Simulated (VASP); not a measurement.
# VGe3: a set of VASP runs, part 3 of 4

Several runs on VGe3, each with its own level, job or cell. Left out of this account: 1 further run (ase bfgs: it ended without a result to show). The start is a cell from a database of measured crystal structures.

VASP 6.6.1, plane waves and PAW; the level of theory is named at each step.

Still holding for the runs below: The magnetic state follows from one typed start and may not be the lowest.

So far, pressure (GPa): step 2 (reference run, PBE) 28.1; step 3 (relaxing cell and atoms (r2SCAN + D4, through ASE), r2SCAN with D4) 0.0442.

The database entry behind the starting cell is an old determination (1944), so it need not match the best structure at ambient conditions.

### Step 4. Density of states (r2SCAN + rVV10)

This step: r2SCAN with rVV10, spin-polarised from a ferromagnetic start; plane waves and PAW (Ge_d, V_sv) (VASP 6.6.1).

A density of states needs more k-points than a total energy; ISMEAR = -5 takes tetrahedra, and LORBIT projects the states on the PAW spheres. The mesh is finer than in the run before. LUSE_VDW switches on a nonlocal correlation term for dispersion.

Contents of INCAR:

```
SYSTEM = VGe3
PREC = Accurate
ENCUT = 410
EDIFF = 1E-06
NELM = 100
ISMEAR = -5
SIGMA = 0.1
LREAL = .FALSE.
ALGO = Normal
METAGGA = R2SCAN
LUSE_VDW = .TRUE.
IVDW_NL = 2
BPARAM = 11.95
CPARAM = 0.0093
LASPH = .TRUE.
NBANDS = 84
ISPIN = 2
MAGMOM = 0 0 0 0 0 0 2 2
LMAXMIX = 4
LORBIT = 11
LWAVE = .FALSE.
LCHARG = .FALSE.
KPAR = 4
NEDOS = 2001
```

Contents of POSCAR:

```
VGe3
1.0
    4.7680000000      0.0000000000      0.0000000000
    0.0000000000      4.7680000000      0.0000000000
    0.0000000000      0.0000000000      4.7680000000
Ge V
6 2
Direct
    0.0000000000      0.5000000000      0.2500000000
    0.0000000000      0.5000000000      0.7500000000
    0.5000000000      0.2500000000      0.0000000000
    0.7500000000      0.0000000000      0.5000000000
    0.5000000000      0.7500000000      0.0000000000
    0.2500000000      0.0000000000      0.5000000000
    0.5000000000      0.5000000000      0.5000000000
    0.0000000000      0.0000000000      0.0000000000
```

Contents of KPOINTS:

```
Automatic mesh
0
Gamma
7 7 7
0 0 0
```

Potentials, in the order of the species: Ge_d and V_sv (PBE family, release 64).

Launch:

```
$ mpirun -np 4 vasp_std
```

Log:

```text
[banner, memory and clock lines left out]
running    4 mpi-ranks, on    1 nodes
 distrk:  each k-point on    1 cores,    4 groups
 distr:  one band on    1 cores,    1 groups

 POSCAR found type information on POSCAR GeV
 POSCAR found :  2 types and       8 ions
|                                                                             |
|               ----> ADVICE to this user running VASP <----                  |
|                                                                             |
|     You have switched on vdW-DFT.                                           |
|     This routine was written and supplied by Jiri Klimes. We recommend      |
|     that you carefully read and cite the following publications:            |
|       J. Klimes, D.R. Bowler, A. Michelides                                 |
|          J. Phys.: Cond Matt. 22 022201 (2010)                              |
|       J. Klimes, D.R. Bowler, A. Michelides                                 |
|          Phys. Rev. B. 83, 195131 (2011)                                    |
|     and references therein.                                                 |
|                                                                             |

 [... a notice as in an earlier step ...]

 LDA part: xc-table for (None), standard interpolation
 POSCAR, INCAR and KPOINTS ok, starting setup
 FFT: planning ... GRIDC
 FFT: planning ... GRID_SOFT
 FFT: planning ... GRID
 WAVECAR not read
 entering main loop
       N       E                     dE             d eps       ncg     rms          rms(c)
Total rVV10 correction in eV:      2.6611273   111.8691390
Total rVV10 correction in eV:      2.6611273   111.8691390
Total rVV10 correction in eV:      2.6611273   111.8691390
Total rVV10 correction in eV:      2.6611273   111.8691390
DAV:   1     0.122047833796E+04    0.12205E+04   -0.36386E+04  9072   0.340E+03
DAV:   2     0.122198348933E+03   -0.10983E+04   -0.10206E+04  6840   0.837E+02
DAV:   3    -0.105451685565E+03   -0.22765E+03   -0.21754E+03  6804   0.221E+02
DAV:   4    -0.121652511680E+03   -0.16201E+02   -0.15907E+02  7648   0.660E+01
DAV:   5    -0.122040592056E+03   -0.38808E+00   -0.38740E+00  7396   0.124E+01    0.331E+01
Total rVV10 correction in eV:      2.5897573   111.8691562
Total rVV10 correction in eV:      2.5897573   111.8691562
Total rVV10 correction in eV:      2.5897573   111.8691562
Total rVV10 correction in eV:      2.5897573   111.8691562
DAV:   6    -0.110721270314E+03    0.11319E+02   -0.22656E+01  7196   0.289E+01    0.228E+01
Total rVV10 correction in eV:      2.6149908   111.8691572
Total rVV10 correction in eV:      2.6149908   111.8691572
Total rVV10 correction in eV:      2.6149908   111.8691572
Total rVV10 correction in eV:      2.6149908   111.8691572
DAV:   7    -0.105727090738E+03    0.49942E+01   -0.13804E+01  7136   0.227E+01    0.102E+01
Total rVV10 correction in eV:      2.5961631   111.8691564
Total rVV10 correction in eV:      2.5961631   111.8691564
Total rVV10 correction in eV:      2.5961631   111.8691564
Total rVV10 correction in eV:      2.5961631   111.8691564
DAV:   8    -0.105223845252E+03    0.50325E+00   -0.10187E+00  7176   0.504E+00    0.407E+00
Total rVV10 correction in eV:      2.5879207   111.8691566
Total rVV10 correction in eV:      2.5879207   111.8691566
Total rVV10 correction in eV:      2.5879207   111.8691566
Total rVV10 correction in eV:      2.5879207   111.8691566
DAV:   9    -0.105303508483E+03   -0.79663E-01   -0.13406E-01  7360   0.149E+00    0.193E+00
Total rVV10 correction in eV:      2.5828224   111.8691565
Total rVV10 correction in eV:      2.5828224   111.8691565
Total rVV10 correction in eV:      2.5828224   111.8691565
Total rVV10 correction in eV:      2.5828224   111.8691565
DAV:  10    -0.105321208679E+03   -0.17700E-01   -0.29320E-02  7392   0.694E-01    0.657E-01
Total rVV10 correction in eV:      2.5834727   111.8691565
Total rVV10 correction in eV:      2.5834727   111.8691565
Total rVV10 correction in eV:      2.5834727   111.8691565
Total rVV10 correction in eV:      2.5834727   111.8691565
DAV:  11    -0.105319343646E+03    0.18650E-02   -0.12904E-02  7152   0.544E-01    0.274E-01
Total rVV10 correction in eV:      2.5834824   111.8691565
Total rVV10 correction in eV:      2.5834824   111.8691565
Total rVV10 correction in eV:      2.5834824   111.8691565
Total rVV10 correction in eV:      2.5834824   111.8691565
DAV:  12    -0.105319150566E+03    0.19308E-03   -0.13010E-03  7520   0.144E-01    0.114E-01
Total rVV10 correction in eV:      2.5837071   111.8691565
Total rVV10 correction in eV:      2.5837071   111.8691565
Total rVV10 correction in eV:      2.5837071   111.8691565
Total rVV10 correction in eV:      2.5837071   111.8691565
DAV:  13    -0.105318753806E+03    0.39676E-03   -0.15019E-04  7368   0.477E-02    0.689E-02
Total rVV10 correction in eV:      2.5837336   111.8691565
Total rVV10 correction in eV:      2.5837336   111.8691565
Total rVV10 correction in eV:      2.5837336   111.8691565
Total rVV10 correction in eV:      2.5837336   111.8691565
DAV:  14    -0.105318860085E+03   -0.10628E-03   -0.38725E-05  6572   0.272E-02    0.257E-02
Total rVV10 correction in eV:      2.5837474   111.8691565
Total rVV10 correction in eV:      2.5837474   111.8691565
Total rVV10 correction in eV:      2.5837474   111.8691565
Total rVV10 correction in eV:      2.5837474   111.8691565
DAV:  15    -0.105318990155E+03   -0.13007E-03   -0.10136E-05  6256   0.148E-02    0.932E-03
Total rVV10 correction in eV:      2.5837575   111.8691565
Total rVV10 correction in eV:      2.5837575   111.8691565
Total rVV10 correction in eV:      2.5837575   111.8691565
Total rVV10 correction in eV:      2.5837575   111.8691565
DAV:  16    -0.105319007432E+03   -0.17277E-04   -0.13575E-06  4896   0.449E-03    0.409E-03
Total rVV10 correction in eV:      2.5837579   111.8691565
Total rVV10 correction in eV:      2.5837579   111.8691565
Total rVV10 correction in eV:      2.5837579   111.8691565
Total rVV10 correction in eV:      2.5837579   111.8691565
DAV:  17    -0.105319037443E+03   -0.30011E-04   -0.37959E-07  3816   0.381E-03    0.246E-03
Total rVV10 correction in eV:      2.5837580   111.8691565
Total rVV10 correction in eV:      2.5837580   111.8691565
Total rVV10 correction in eV:      2.5837580   111.8691565
Total rVV10 correction in eV:      2.5837580   111.8691565
DAV:  18    -0.105319032729E+03    0.47139E-05   -0.10765E-07  3700   0.193E-03    0.137E-03
Total rVV10 correction in eV:      2.5837586   111.8691565
Total rVV10 correction in eV:      2.5837586   111.8691565
Total rVV10 correction in eV:      2.5837586   111.8691565
Total rVV10 correction in eV:      2.5837586   111.8691565
DAV:  19    -0.105319025954E+03    0.67752E-05   -0.31409E-08  3668   0.940E-04    0.345E-04
Total rVV10 correction in eV:      2.5837586   111.8691565
Total rVV10 correction in eV:      2.5837586   111.8691565
Total rVV10 correction in eV:      2.5837586   111.8691565
Total rVV10 correction in eV:      2.5837586   111.8691565
DAV:  20    -0.105319023728E+03    0.22261E-05   -0.53383E-09  3644   0.487E-04    0.105E-04
Total rVV10 correction in eV:      2.5837588   111.8691565
Total rVV10 correction in eV:      2.5837588   111.8691565
Total rVV10 correction in eV:      2.5837588   111.8691565
Total rVV10 correction in eV:      2.5837588   111.8691565
DAV:  21    -0.105319023479E+03    0.24866E-06   -0.16317E-09  3628   0.231E-04
Total rVV10 correction in eV:      2.5837587   111.8691565
Total rVV10 correction in eV:      2.5837587   111.8691565
Total rVV10 correction in eV:      2.5837587   111.8691565
Total rVV10 correction in eV:      2.5837587   111.8691565
Total rVV10 correction in eV:      2.5837588   111.8691565
Total rVV10 correction in eV:      2.5837588   111.8691565
Total rVV10 correction in eV:      2.5837588   111.8691565
Total rVV10 correction in eV:      2.5837588   111.8691565
   1 F= -.10531902E+03 E0= -.10531902E+03  d E =0.000000E+00  mag=     2.8745
|                                                                             |
|           W    W    AA    RRRRR   N    N  II  N    N   GGGG   !!!           |
|           W    W   A  A   R    R  NN   N  II  NN   N  G    G  !!!           |
|           W    W  A    A  R    R  N N  N  II  N N  N  G       !!!           |
|           W WW W  AAAAAA  RRRRR   N  N N  II  N  N N  G  GGG   !            |
|           WW  WW  A    A  R   R   N   NN  II  N   NN  G    G                |
|           W    W  A    A  R    R  N    N  II  N    N   GGGG   !!!           |
|                                                                             |
|     Tetrahedron method does not include variations of the Fermi             |
|     occupations, so forces and stress will be inaccurate. We suggest        |
|     using a different smearing scheme ISMEAR = 1 or 2 for metals in         |
|     relaxations.                                                            |
|                                                                             |
```

It took 10 min on 4 MPI ranks of AMD EPYC 7R43, shared host; peak memory 1.8 GiB.

From OUTCAR (step 4):

```text
 Found     20 irreducible k-points:

   k-points           NKPTS =     20   k-points in BZ     NKDIM =     20   number of bands    NBANDS=     84

   NELECT =     110.0000    total number of electrons

 E-fermi :  10.7829

 spin component 1
 k-point     1 :       0.0000    0.0000    0.0000
  band No.  band energies     occupation
    ...
     53       8.1668      1.00000
     54       9.3259      1.00000
     55       9.3259      1.00000
     56       9.3259      1.00000
     57      11.2904      0.52177
     58      11.2904     -0.10670
     59      11.2904     -0.04592
     60      12.2630      0.00000
     61      12.2630      0.00000
     62      12.3167      0.00000
    ...

 k-point     2 :       0.1429    0.0000    0.0000
  band No.  band energies     occupation
    ...
     53       9.1942      1.00000
     54       9.2164      1.00000
     55       9.4031      1.00000
     56       9.4031      1.00000
     57      10.1865      1.00659
     58      11.1154      0.11124
     59      11.1154     -0.02311
     60      12.2026      0.00000
     61      12.2414      0.00000
     62      12.4127      0.00000
    ...

 k-point     3 :       0.2857    0.0000    0.0000
  band No.  band energies     occupation
    ...
     53       9.5427      1.00000
     54       9.5427      1.00000
     55      10.1832      1.00000
     56      10.1832      1.00000
     57      10.7578      0.72097
     58      10.7578      0.41714
     59      10.8297      0.03871
     60      12.1704      0.00000
     61      12.2193      0.00000
     62      12.9415      0.00000
    ...

 k-point     4 :       0.4286    0.0000    0.0000
  band No.  band energies     occupation
    ...
     52       8.3296      1.00000
     53       9.8472      1.00000
     54       9.8472      1.00000
     55      10.2286      1.00000
     56      10.2286      1.00000
     57      11.4642     -0.05510
     58      11.4642     -0.01684
     59      11.7502      0.00000
     60      12.0414      0.00000
     61      12.9165      0.00000
    ...

  Total       15.8473245     15.8473245     15.8473245      0.0000000      0.0000000     -0.0000000
  in kB      234.2382387    234.2382387    234.2382387      0.0000000      0.0000000     -0.0000000
  external PRESSURE =     234.2382387 kB  Pullay stress =       0.0000000 kB

 POSITION                                       TOTAL-FORCE (eV/Angst)
 -----------------------------------------------------------------------------------
      0.00000      2.38400      1.19200        -0.000000      0.000000      0.000000
      0.00000      2.38400      3.57600         0.000000     -0.000000     -0.000000
      2.38400      1.19200      0.00000        -0.000000      0.000000     -0.000000
      3.57600      0.00000      2.38400         0.000000      0.000000      0.000000
      2.38400      3.57600      0.00000        -0.000000     -0.000000      0.000000
      1.19200      0.00000      2.38400        -0.000000     -0.000000     -0.000000
      2.38400      2.38400      2.38400         0.000000      0.000000      0.000000
      0.00000      0.00000      0.00000         0.000000      0.000000      0.000000
 -----------------------------------------------------------------------------------
    total drift:                                0.000000     -0.000000      0.000000

  FREE ENERGIE OF THE ION-ELECTRON SYSTEM (eV)
  ---------------------------------------------------
  free  energy   TOTEN  =      -105.3190234790 eV

  energy  without entropy=     -105.3190234790  energy(sigma->0) =     -105.31902348

 total charge
# of ion       s       p       d       tot
------------------------------------------
    1        1.154   1.279  10.120  12.553
    2        1.154   1.279  10.120  12.553
    3        1.154   1.279  10.120  12.553
    4        1.154   1.279  10.120  12.553
    5        1.154   1.279  10.120  12.553
    6        1.154   1.279  10.120  12.553
    7        2.228   6.200   3.224  11.652
    8        2.228   6.200   3.224  11.652
--------------------------------------------------
tot         11.379  20.073  67.170  98.622

 magnetization (x)
# of ion       s       p       d       tot
------------------------------------------
    1       -0.021  -0.021   0.006  -0.036
    2       -0.021  -0.021   0.006  -0.036
    3       -0.021  -0.021   0.006  -0.036
    4       -0.021  -0.021   0.006  -0.036
    5       -0.021  -0.021   0.006  -0.036
    6       -0.021  -0.021   0.006  -0.036
    7        0.024   0.031   1.337   1.392
    8        0.024   0.031   1.337   1.392
--------------------------------------------------
tot         -0.076  -0.061   2.707   2.571

[... 7 parts as in an earlier step ...]

[... 10 further parts left out ...]
```

At this level the cell is under a pressure of 23.4 GPa, so at these settings it is away from equilibrium. With tetrahedra the forces and stress of a metal are not exact derivatives of the energy.

Numbers from this step:

```
SCF cycles                                        : 21
bands                                             : 84
irreducible k-points                              : 20
free energy (TOTEN)                               : -105.3190 eV
Fermi energy                                      : 10.78 eV
pressure                                          : 23.42 GPa
moment of the cell, from the last line of the log : 2.874 μB
DOS at the Fermi level                            : 4.532 states/eV/cell
```

Spin moment in the PAW sphere by atom:

```
atom  spin moment in the PAW sphere (μB)
 Ge1                               -0.04
 Ge2                               -0.04
 Ge3                               -0.04
 Ge4                               -0.04
 Ge5                               -0.04
 Ge6                               -0.04
  V7                                1.39
  V8                                1.39
```

The density of states has structure finer than the step of the table below, so its rows give means over 0.5 eV, whole bins alone (the curve runs from -12.0 to 3.31 eV). Peaks (eV: height): total up -1.22: 6.99, -0.98: 9.35, 1.30: 5.35, 2.89: 4.19; total down 0.32: 4.65, 0.93: 4.63, 1.95: 4.94, 2.14: 5.12; V d up -1.22: 4.28, -0.98: 6.46, 1.35: 2.66, 2.09: 2.04; V d down 0.32: 2.16, 0.93: 2.80, 1.95: 2.70, 2.14: 3.67; Ge p up -4.29: 1.19, -3.31: 0.938, 1.30: 0.952, 2.89: 1.33.

States under -12.0 eV and over 3.3 eV are left out. Density of states against energy, zero at the Fermi level; means over each step; 7 of 9 lines; values in states/eV/cell:

```
energy (eV)  total up  total down  V d up  V d down  Ge p up  Ge p down  Ge s up
      -11.5     0.985        1.01  0.0235    0.0208    0.125      0.130    0.464
      -11.0      1.00       0.985  0.0319    0.0264    0.132      0.133    0.476
      -10.5     0.674       0.670  0.0228    0.0186   0.0998      0.102    0.307
      -10.0     0.548       0.521  0.0204    0.0152   0.0909     0.0883    0.237
       -9.5     0.631       0.620  0.0244    0.0181    0.116      0.117    0.253
       -9.0     0.779       0.742  0.0315    0.0225    0.153      0.150    0.295
       -8.5     0.861       0.851  0.0343    0.0248    0.172      0.175    0.320
       -8.0      1.12        1.11  0.0485    0.0330    0.217      0.222    0.420
       -7.5      1.14        1.12  0.0620    0.0398    0.190      0.196    0.440
       -7.0     0.293       0.346  0.0188    0.0159   0.0528     0.0560   0.0930
       -6.5     0.821       0.685  0.0506    0.0288    0.321      0.284   0.0748
       -6.0      1.48        1.24   0.124    0.0656    0.522      0.471    0.150
       -5.5      1.32        1.35   0.127    0.0818    0.436      0.482    0.139
       -5.0      1.10        1.01   0.127    0.0691    0.351      0.346    0.122
       -4.5      1.74        1.29   0.242     0.107    0.593      0.456    0.163
       -4.0      1.42        1.65   0.269     0.170    0.467      0.613   0.0882
       -3.5      2.28        1.34   0.508     0.171    0.732      0.492   0.0830
       -3.0      1.50        2.04   0.435     0.347    0.446      0.729   0.0498
       -2.5      2.33        1.11   0.907     0.254    0.554      0.356   0.0706
       -2.0      1.73        2.18   0.732     0.585    0.350      0.616   0.0992
       -1.5      2.16        1.43    1.23     0.483    0.281      0.362   0.0713
       -1.0      5.06       0.764    3.21     0.215    0.525      0.198    0.119
       -0.5      1.52        1.76   0.642     0.513    0.272      0.430    0.104
        0.0     0.836        2.45   0.326     0.923    0.149      0.530    0.110
        0.5      1.43        3.31   0.607      1.68    0.232      0.553    0.233
        1.0      2.40        2.48    1.24      1.32    0.333      0.366    0.348
        1.5      2.68        1.57    1.67     0.821    0.292      0.227    0.219
        2.0      2.44        3.12    1.28      1.89    0.398      0.358    0.159
        2.5      2.79        2.68    1.07      1.53    0.603      0.366    0.205
        3.0      1.96        2.00   0.576      1.01    0.561      0.358    0.115
```

Of the states within 0.3 eV of the Fermi level, the largest shares in the PAW spheres are V d 38 %, Ge p 21 % and Ge s 7 %. The rest lies in smaller channels or between the spheres.

[end of part 3 of 4]

[Lines on the potential files, build, host, timing and source positions are cut from VASP's logs without a mark.]

[Logs are printed without paths, hosts, clocks, repeated set-up lines and the standing remarks that a program may print on its own settings, such as how far it seeks lower states.]

[Hosts, paths, dates, database ids (printed as entryN), source tags and the programs' standing remarks are cut or masked in the printed files.]

[A measured line is paired with the nearest computed mode of its activity, which favours agreement.]

[In band tables of VASP the shares of atoms and orbitals are scaled to a sum of 1 inside the atoms' spheres.]
